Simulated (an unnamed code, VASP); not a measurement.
# CoTe: VASP beside the unnamed code

Wanted: the spread between two codes on one cell, functional and k mesh. The cell is taken from a series of runs on this material, whose earlier steps may have relaxed, scaled, displaced or heated it; both programs get it as it stands.

Main program and level: unnamed code; plane waves, with VASP 6.6.1 beside it; PBE.

## Step 1: Starting point

The structure is hexagonal, space group P6_3/mmc (No. 194). The conventional cell has a = 3.909 Å, b = 3.909 Å, c = 5.304 Å, α = 90.00°, β = 90.00°, γ = 120.00°. Nearest to Co lie 6 Te at 2.62 Å and 2 Co at 2.65 Å. Nearest to Te lie 6 Co at 2.62 Å. Farther neighbours and most contacts between anions are not listed.

Coordinates:

```cif
data_structure
_symmetry_space_group_name_H-M 'P6_3/mmc'
_symmetry_Int_Tables_number 194
_cell_length_a 3.9092
_cell_length_b 3.9092
_cell_length_c 5.3035
_cell_angle_alpha 90.000
_cell_angle_beta 90.000
_cell_angle_gamma 120.000
_cell_volume 70.19
loop_
_atom_site_label
_atom_site_type_symbol
_atom_site_symmetry_multiplicity
_atom_site_Wyckoff_symbol
_atom_site_fract_x
_atom_site_fract_y
_atom_site_fract_z
_atom_site_occupancy
Co1 Co 2 a 0.00000 0.00000 0.50000 1
Te1 Te 2 c 0.66667 0.33333 0.75000 1
```

## Step 2: VASP: relaxation of cell and atoms, PBE

The relaxed volume is the usual yardstick between codes: in a stiff, nearly cubic crystal its relative difference is about their pressure difference at one cell divided by the bulk modulus.

Lines of VASP's logs that name or quote its potential files are left out.

INCAR reads:

```
SYSTEM = CoTe
PREC = Accurate
ENCUT = 600
EDIFF = 1E-07
NELM = 120
ISMEAR = 0
SIGMA = 0.1
LREAL = .FALSE.
ALGO = Normal
GGA = PE
NBANDS = 21
LASPH = .TRUE.
LORBIT = 11
LWAVE = .FALSE.
LCHARG = .FALSE.
ISIF = 3
IBRION = 2
NSW = 80
EDIFFG = -0.005
GGA_COMPAT = .FALSE.
NELMIN = 4
KPAR = 2
```

POSCAR reads:

```
CoTe
1.0
    3.9092120000      0.0000000000      0.0000000000
   -1.9546060000      3.3854770000      0.0000000000
    0.0000000000      0.0000000000      5.3035180000
Co Te
2 2
Direct
    0.0000000000      0.0000000000      0.5000000000
    0.0000000000      0.0000000000      0.0000000000
    0.6666666667      0.3333333333      0.7500000000
    0.3333333333      0.6666666667      0.2500000000
```

KPOINTS reads:

```
Automatic mesh
0
Gamma
12 12 8
0 0 0
```

The projector-augmented-wave data sets are Co and Te (PBE family, release 64).

Command:

```
$ mpirun -np 2 vasp_std
```

Numbers of over 12 decimals in the logs are rounded to 6 here.

The program printed:

```text
[banner, memory and clock lines left out]
running    2 mpi-ranks, on    1 nodes
 distrk:  each k-point on    1 cores,    2 groups
 distr:  one band on    1 cores,    1 groups

 POSCAR found type information on POSCAR CoTe
 POSCAR found :  2 types and       4 ions
 LDA part: xc-table for (Slater+PW92), standard interpolation
 POSCAR, INCAR and KPOINTS ok, starting setup
 FFT: planning ... GRIDC
 FFT: planning ... GRID_SOFT
 FFT: planning ... GRID
 WAVECAR not read
 entering main loop
       N       E                     dE             d eps       ncg     rms          rms(c)
DAV:   1     0.197157979372E+03    0.19716E+03   -0.13695E+04  3990   0.161E+03
DAV:   2    -0.858906382015E+01   -0.20575E+03   -0.19696E+03  4005   0.321E+02
DAV:   3    -0.210359673777E+02   -0.12447E+02   -0.11855E+02  4872   0.941E+01
DAV:   4    -0.214651157376E+02   -0.42915E+00   -0.42771E+00  4782   0.163E+01
DAV:   5    -0.214811062371E+02   -0.15990E-01   -0.15988E-01  5419   0.324E+00    0.134E+01
DAV:   6    -0.228542892428E+02   -0.13732E+01   -0.15316E+01  4508   0.625E+01    0.134E+01
DAV:   7    -0.206589827651E+02    0.21953E+01   -0.91916E+00  4512   0.520E+01    0.538E+00
DAV:   8    -0.206062077302E+02    0.52775E-01   -0.75120E-01  4695   0.726E+00    0.191E+00
DAV:   9    -0.205942343704E+02    0.11973E-01   -0.33465E-02  5698   0.256E+00    0.142E+00
DAV:  10    -0.205921431257E+02    0.20912E-02   -0.45751E-03  4354   0.430E-01    0.622E-01
DAV:  11    -0.205909984616E+02    0.11447E-02   -0.38027E-03  6053   0.750E-01    0.137E-01
DAV:  12    -0.205910217269E+02   -0.23265E-04   -0.34362E-04  4410   0.138E-01    0.155E-01
DAV:  13    -0.205910104532E+02    0.11274E-04   -0.12207E-05  6282   0.350E-02    0.937E-02
DAV:  14    -0.205910135627E+02   -0.31095E-05   -0.94465E-06  4564   0.182E-02    0.410E-02
DAV:  15    -0.205910128371E+02    0.72565E-06   -0.10566E-06  5841   0.844E-03    0.235E-02
DAV:  16    -0.205910117035E+02    0.11335E-05   -0.14612E-07  2750   0.445E-03    0.157E-03
DAV:  17    -0.205910113704E+02    0.33312E-06   -0.38325E-08  2360   0.154E-03    0.459E-03
DAV:  18    -0.205910115163E+02   -0.14587E-06   -0.12446E-08  2295   0.146E-03    0.144E-03
DAV:  19    -0.205910116110E+02   -0.94682E-07   -0.19640E-09  2250   0.435E-04
   1 F= -.20591012E+02 E0= -.20581918E+02  d E =-.205910E+02
 curvature:   0.00 expect dE= 0.000E+00 dE for cont linesearch  0.000E+00
 trial: gam= 0.00000 g(F)=  0.323E-45 g(S)=  0.251E-03 ort = 0.000E+00 (trialstep = 0.100E+01)
 search vector abs. value=  0.251E-03
 bond charge predicted
       N       E                     dE             d eps       ncg     rms          rms(c)
DAV:   1    -0.205939828122E+02   -0.29713E-02   -0.39997E-02  4215   0.276E+00    0.471E-01
DAV:   2    -0.205994139392E+02   -0.54311E-02   -0.55735E-02  4521   0.386E+00    0.688E-01
DAV:   3    -0.205911842059E+02    0.82297E-02   -0.25909E-02  4544   0.276E+00    0.113E-01
DAV:   4    -0.205910860567E+02    0.98149E-04   -0.10451E-03  4098   0.200E-01    0.599E-02
DAV:   5    -0.205910512409E+02    0.34816E-04   -0.74505E-05  5558   0.131E-01    0.327E-02
DAV:   6    -0.205910496446E+02    0.15963E-05   -0.36379E-06  4225   0.147E-02    0.234E-02
DAV:   7    -0.205910469707E+02    0.26739E-05   -0.23494E-06  5769   0.173E-02    0.518E-03
DAV:   8    -0.205910468091E+02    0.16163E-06   -0.57137E-07  5343   0.607E-03    0.168E-03
DAV:   9    -0.205910467293E+02    0.79745E-07   -0.13601E-08  2135   0.132E-03
   2 F= -.20591047E+02 E0= -.20582018E+02  d E =-.351184E-04
 trial-energy change:   -0.000035  1 .order   -0.000023   -0.000251    0.000205
 step:   0.5892(harm=  0.5503)  dis= 0.00000  next Energy=   -20.591088 (dE=-0.764E-04)
 bond charge predicted
       N       E                     dE             d eps       ncg     rms          rms(c)
DAV:   1    -0.205915898116E+02   -0.54300E-03   -0.67503E-03  4215   0.114E+00    0.193E-01
DAV:   2    -0.205925058111E+02   -0.91600E-03   -0.94877E-03  4529   0.159E+00    0.283E-01
DAV:   3    -0.205911123305E+02    0.13935E-02   -0.43805E-03  4537   0.113E+00    0.461E-02
DAV:   4    -0.205910938008E+02    0.18530E-04   -0.16810E-04  4085   0.817E-02    0.243E-02
DAV:   5    -0.205910870989E+02    0.67019E-05   -0.12310E-05  5572   0.529E-02    0.131E-02
DAV:   6    -0.205910868088E+02    0.29010E-06   -0.60544E-07  4230   0.598E-03    0.922E-03
DAV:   7    -0.205910863810E+02    0.42777E-06   -0.31734E-07  3189   0.675E-03    0.188E-03
DAV:   8    -0.205910864155E+02   -0.34445E-07   -0.14417E-07  2776   0.263E-03
   3 F= -.20591086E+02 E0= -.20582031E+02  d E =-.748045E-04
 curvature:  -0.27 expect dE=-0.157E-05 dE for cont linesearch -0.447E-06
 trial: gam= 0.00000 g(F)=  0.241E-46 g(S)=  0.574E-05 ort =-0.203E-04 (trialstep = 0.918E+00)
 search vector abs. value=  0.574E-05
 reached required accuracy - stopping structural energy minimisation
```

Parts of OUTCAR (step 2):

```text
ion  position               nearest neighbor table
   1  0.000  0.000  0.500-   3 2.62   4 2.62   3 2.62   4 2.62   3 2.62   4 2.62   2 2.65   2 2.65

  LATTYP: Found a hexagonal cell.
 ALAT       =     3.9092120000
 C/A-ratio  =     1.3566718817

 Subroutine GETGRP returns: Found 24 space group operations
 (whereof 12 operations were pure point group operations)

The static configuration has the point symmetry D_3d.
 The point group associated with its full space group is D_6h.

 Found     95 irreducible k-points:

   k-points           NKPTS =     95   k-points in BZ     NKDIM =     95   number of bands    NBANDS=     21

   dimension x,y,z NGX =    32 NGY =   32 NGZ =   42
   dimension x,y,z NGXF=    64 NGYF=   64 NGZF=   84

   ENCUT  =  600.0 eV  44.10 Ry    6.64 a.u.   7.81  7.81 10.59*2*pi/ulx,y,z

   NELECT =      30.0000    total number of electrons

 k-points in reciprocal lattice and weights: Automatic mesh
   0.00000000  0.00000000  0.00000000       0.001
   0.08333333 -0.00000000  0.00000000       0.005
   0.16666667 -0.00000000  0.00000000       0.005
   0.25000000  0.00000000  0.00000000       0.005
   0.33333333 -0.00000000  0.00000000       0.005
   0.41666667  0.00000000  0.00000000       0.005
   0.50000000  0.00000000  0.00000000       0.003
   0.08333333  0.08333333  0.00000000       0.005
   0.16666667  0.08333333  0.00000000       0.010
[...]
0.33333333  0.25000000  0.50000000       0.010
   0.33333333  0.33333333  0.50000000       0.002

 average (electrostatic) potential at core
       1 -77.7899       2 -77.7899       3 -85.0173       4 -85.0173

 E-fermi :  10.4499

 k-point     1 :       0.0000    0.0000    0.0000
  band No.  band energies     occupation
    ...
     10       8.8861      2.00000
     11       9.5608      2.00000
     12       9.5608      2.00000
     13       9.7783      2.00000
     14       9.7783      2.00000
     15      10.9811      0.00000
     16      11.8349      0.00000
     17      12.5656      0.00000
     18      12.5656      0.00000
     19      12.7836      0.00000
    ...

 k-point     2 :       0.0833   -0.0000    0.0000
  band No.  band energies     occupation
    ...
     10       8.9109      2.00000
     11       9.3641      2.00000
     12       9.5918      2.00000
     13       9.7660      2.00000
     14       9.7788      2.00000
     15      10.9498      0.00000
     16      11.9226      0.00000
     17      11.9721      0.00000
     18      12.5727      0.00000
     19      13.5970      0.00000
    ...

 k-point     3 :       0.1667   -0.0000    0.0000
  band No.  band energies     occupation
    ...
     10       8.9804      2.00000
     11       9.1643      2.00000
     12       9.5704      2.00000
     13       9.7401      2.00000
     14       9.7807      2.00000
     15      10.8384      0.00000
     16      11.4279      0.00000
     17      12.0407      0.00000
     18      12.6499      0.00000
     19      14.1537      0.00000
    ...

  Total        0.0150044      0.0150044     -0.0050403      0.0000000      0.0000000     -0.0000000
  in kB        0.3430972      0.3430972     -0.1152531      0.0000000      0.0000000     -0.0000000
  external PRESSURE =       0.1903138 kB  Pullay stress =       0.0000000 kB

  energy-cutoff  :      600.00
  volume of cell :       70.07
      direct lattice vectors                 reciprocal lattice vectors
     3.907186981  0.000000000 -0.000000000     0.255938609  0.147766220 -0.000000000
    -1.953593490  3.383723282 -0.000000000    -0.000000000  0.295532441 -0.000000000
     0.000000000  0.000000000  5.299719195     0.000000000  0.000000000  0.188689242

 POSITION                                       TOTAL-FORCE (eV/Angst)
 -----------------------------------------------------------------------------------
      0.00000      0.00000      2.64986        -0.000000     -0.000000      0.000000
      0.00000      0.00000      0.00000        -0.000000      0.000000      0.000000
      1.95359      1.12791      3.97479         0.000000     -0.000000      0.000000
     -0.00000      2.25582      1.32493        -0.000000      0.000000     -0.000000
 -----------------------------------------------------------------------------------
    total drift:                                0.000000     -0.000000      0.000000

  FREE ENERGIE OF THE ION-ELECTRON SYSTEM (eV)
  ---------------------------------------------------
  free  energy   TOTEN  =       -20.5910864155 eV

  energy  without entropy=      -20.5729763355  energy(sigma->0) =      -20.58203138

 reached required accuracy - stopping structural energy minimisation

 total charge
# of ion       s       p       d       tot
------------------------------------------
    1        0.381   0.416   7.507   8.304
    2        0.381   0.416   7.507   8.304
    3        1.354   1.912   0.113   3.379
    4        1.354   1.912   0.113   3.379
--------------------------------------------------
tot          3.469   4.657  15.240  23.366

[... 3 further parts left out ...]
```

CONTCAR:

```
CoTe
   1.00000000000000
     3.9071869808446062    0.0000000000000000   -0.0000000000000000
    -1.9535934904223031    3.3837232818140857   -0.0000000000000000
     0.0000000000000000    0.0000000000000000    5.2997191950123206
  Co              Te
     2     2
Direct
     0.0000000000000000    0.0000000000000000    0.5000000000000000
     0.0000000000000000    0.0000000000000000    0.0000000000000000
     0.6666666667000030    0.3333333332999970    0.7500000000000000
     0.3333333332999970    0.6666666667000030    0.2500000000000000
```

This run has no spin polarisation, so a moment on Co, if there is one, isn't seen.

[end of part 1 of 2]

[Lines on the potential files, build, host, timing and source positions are cut from VASP's logs without a mark.]

[Logs are printed without paths, hosts, clocks, repeated set-up lines and the standing remarks that a program may print on its own settings, such as how far it seeks lower states.]

[Hosts, paths, dates, database ids (printed as entryN), source tags and the programs' standing remarks are cut or masked in the printed files.]

[VASP runs that did not converge can be left out without a line of their own.]
